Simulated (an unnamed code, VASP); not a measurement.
# K2Se in two plane-wave programs, part 2 of 2

Wanted: the spread between two codes on one cell, functional and k mesh.  The cell comes out of the VASP series on this material, whose earlier steps may have relaxed, scaled or displaced it; both programs get it as it stands.

VASP 6.6.1 and the unnamed code.

So far: The starting structure; VASP: relaxation of cell and atoms, PBEsol; the unnamed code: relaxation of cell and atoms, PBEsol.

## (4) Differences

Known differences besides the PAW data sets themselves: both relaxations stop at a tolerance, which leaves soft axes loose, and VASP keeps its plane-wave basis; the data sets hold 34 valence electrons in the unnamed code (default PAW (the set named soft_2) files) and 24 in VASP; the cutoff is 420 eV in the unnamed code and 450 eV in VASP; the unnamed code makes its cores anew for this functional, VASP keeps those of its PBE data sets; VASP leaves aspherical gradient terms in its spheres out (LASPH is not set), the unnamed code keeps them; the unnamed code adds a Pulay correction to the stress that steers its cell, VASP none. Total energies have different zeros and are not compared.

The two programs side by side:

| quantity | unnamed code | VASP | difference |
| --- | --- | --- | --- |
| volume (Å³) | 110.39 | 110.56 | -0.16 % |
| edge a after relaxation, in the typed setting (Å) | 5.385 | 5.387 | -0.05 % |

The walks stopped with -0.03 GPa left in the unnamed code and 0.00 GPa in VASP; each walk ends within a tolerance, so the volume difference is uncertain by about these residues over the bulk modulus, most in soft cells.

## (5) the unnamed code: relaxation of cell and atoms, PBEsol with D3(BJ)

The relaxed volume is the usual yardstick between codes: its relative difference is about their pressure difference at one cell divided by the bulk modulus. The cell compared in this pair holds 104.03 Å³, against 110.56 Å³ for the pair before.

The cell comes out of the VASP series on this material, whose earlier steps may have relaxed, scaled or displaced it; both programs get it as it stands.

input.yaml

```yaml
crystal:
  lattice:
    - [0.0, 3.732919722, 3.732919722]
    - [3.732919722, 0.0, 3.732919722]
    - [3.732919722, 3.732919722, 0.0]
  atoms:
    - { symbol: Se, position: [0.0, 0.0, 0.0] }
    - { symbol: K, position: [0.75, 0.75, 0.75] }
    - { symbol: K, position: [0.25, 0.25, 0.25] }
hamiltonian:
  xc: pbesol
  pseudopotentials: { kind: paw }
  dispersion: d3bj
kpoints:
  mp_grid: { grid: [6, 6, 6] }
scf:
  occupations: { method: gaussian, width: 0.03 }
relax:
  f_tol: 0.01
  max_steps: 60
  cell: { stress_tol: 0.05 }
output:
  forces: true
  stress: true
```

The run is started by

```console
dft run input.yaml --threads 4 --pin off --max-ram 9216MiB --backend cpu --events-out ev --progress --plain --runs-dir out
```

Numbers of over 12 decimals in the logs are rounded to 6 here.

Output:

```text
[...]
Crystal: 3 atoms, lattice volume = 104.034 Å³
Basis set: ecut = 420 eV, 2085 PW (Γ), exchange–correlation on 72×72×72 points (8 copies of the dense FFT grid, shifted against one another)
Bands: 21, of which v1, the nominal top of the filled ones, is band 17 counted from 1 (16 counted from 0)
Symmetry: 48 space group operations
[...]
k-points: 16 of 216
[...]
-0.000000      -0.000000      -0.028194
  P = ⅓ Tr σ = -0.0282 GPa (-0.282 kbar)
--- Relaxed structure (2 steps of the walk, 2 accepted, 1 SCFs on fresh bases) ---
[...]
cell:  # Å, volume = 103.8288 Å³
    - [0, 3.730462, 3.730462]
    - [3.730462, 0, 3.730462]
    - [3.730462, 3.730462, 0]
  atoms:
    - { symbol: Se, position: [0, 0, 0] }
    - { symbol: K, position: [0.750000, 0.750000, 0.750000] }
    - { symbol: K, position: [0.25, 0.25, 0.25] }
[key lines of the parts left out:]
SCF converged after 5 iterations
Free energy (F): -8460.245029 eV
Fermi energy:    4.414463 eV
```

It took 1.6 s on 4 threads of Arm Neoverse V2, shared host; peak memory 0.39 GiB.

## (6) VASP: relaxation of cell and atoms, PBEsol with D3(BJ)

The same cell, functional, mesh and smearing now go to VASP, with its own data sets and cutoff.

INCAR

```
SYSTEM = K2Se
PREC = Accurate
ENCUT = 450
EDIFF = 1E-06
NELM = 100
ISMEAR = 0
SIGMA = 0.03
LREAL = .FALSE.
ALGO = Normal
GGA = PS
IVDW = 12
NBANDS = 18
LORBIT = 11
LWAVE = .FALSE.
LCHARG = .FALSE.
KPAR = 4
IBRION = 2
NSW = 50
ISIF = 3
EDIFFG = -0.006
```

POSCAR

```
K2Se
1.0
    0.0000000000      3.7329197220      3.7329197220
    3.7329197220      0.0000000000      3.7329197220
    3.7329197220      3.7329197220      0.0000000000
Se K
1 2
Direct
    0.0000000000      0.0000000000      0.0000000000
    0.7500000000      0.7500000000      0.7500000000
    0.2500000000      0.2500000000      0.2500000000
```

KPOINTS

```
Automatic mesh
0
Gamma
6 6 6
0 0 0
```

The projector-augmented-wave data sets are Se and K_sv (PBE family, release 64).

The run is started by

```console
mpirun -np 4 vasp_std
```

Output:

```text
[banner, memory and clock lines left out]
running    4 mpi-ranks, on    1 nodes
[...]
[... a notice as in an earlier step ...]

 LDA part: xc-table for (Slater+PW92), standard interpolation
 POSCAR, INCAR and KPOINTS ok, starting setup
[...]
entering main loop
       N       E                     dE             d eps       ncg     rms          rms(c)
DAV:   1     0.141265717145E+03    0.14127E+03   -0.10265E+04   576   0.104E+03
DAV:   2     0.466307943389E+00   -0.14080E+03   -0.13649E+03   652   0.292E+02
DAV:   3    -0.101295449662E+02   -0.10596E+02   -0.10565E+02  1070   0.621E+01
DAV:   4    -0.103659368588E+02   -0.23639E+00   -0.23630E+00   832   0.866E+00
[...]
DAV:  12    -0.935481799015E+01   -0.10494E-03   -0.31594E-04   612   0.683E-02    0.340E-02
DAV:  13    -0.935481295512E+01    0.50350E-05   -0.47047E-05   734   0.214E-02    0.637E-03
DAV:  14    -0.935481276998E+01    0.18514E-06   -0.29817E-06   634   0.847E-03
   1 F= -.10089044E+02 E0= -.10089044E+02  d E =-.100890E+02
[...]
reached required accuracy - stopping structural energy minimisation
```

OUTCAR, selected parts (step 6):

```text
 Edisp (eV)   -0.73423

  Total       0.00665     0.00665     0.00665     0.00000     0.00000    -0.00000
  in kB       0.10234     0.10234     0.10234     0.00000     0.00000    -0.00000
  external pressure =        0.10 kB  Pullay stress =        0.00 kB

 POSITION                                       TOTAL-FORCE (eV/Angst)
 -----------------------------------------------------------------------------------
      0.00000      0.00000      0.00000         0.000000      0.000000      0.000000
      5.59938      5.59938      5.59938         0.000000      0.000000      0.000000
      1.86646      1.86646      1.86646        -0.000000     -0.000000     -0.000000
 -----------------------------------------------------------------------------------
    total drift:                               -0.000000     -0.000000      0.000000

  FREE ENERGIE OF THE ION-ELECTRON SYSTEM (eV)
  ---------------------------------------------------
  free  energy   TOTEN  =       -10.0890437713 eV

  energy  without entropy=      -10.0890437713  energy(sigma->0) =      -10.08904377

[... 2 parts as in an earlier step ...]

[... 2 further parts left out ...]
[key lines of the parts left out:]
E-fermi :  -0.2389
```

## (7) Comparison

Both answers:

| quantity | unnamed code | VASP | difference |
| --- | --- | --- | --- |
| volume (Å³) | 103.83 | 104.03 | -0.20 % |
| edge a after relaxation, in the typed setting (Å) | 5.276 | 5.279 | -0.06 % |

The walks stopped with -0.03 GPa left in the unnamed code and 0.01 GPa in VASP; each walk ends within a tolerance, so the volume difference is uncertain by about these residues over the bulk modulus, most in soft cells.

## (8) What came out

| Item | Value |
| --- | --- |
| difference in volume (relaxation of cell and atoms, PBEsol) | -0.16 % |
| difference in volume (relaxation of cell and atoms, PBEsol with D3(BJ)) | -0.20 % |

What this shows: The difference in volume is -0.20 % (relaxation of cell and atoms, PBEsol with D3(BJ)), within the 1.2 % picked in this series as the mark of a large difference, as far as the stopping tolerances let one tell. Differences of this kind measure data sets and numerical settings, not the functional's error against experiment.

[Lines on the potential files, build, host, timing and source positions are cut from VASP's logs without a mark.]

[Logs are printed without paths, hosts, clocks, repeated set-up lines and the standing remarks that a program may print on its own settings, such as how far it seeks lower states.]

[Hosts, paths, dates, database ids (printed as entryN), source tags and the programs' standing remarks are cut or masked in the printed files.]
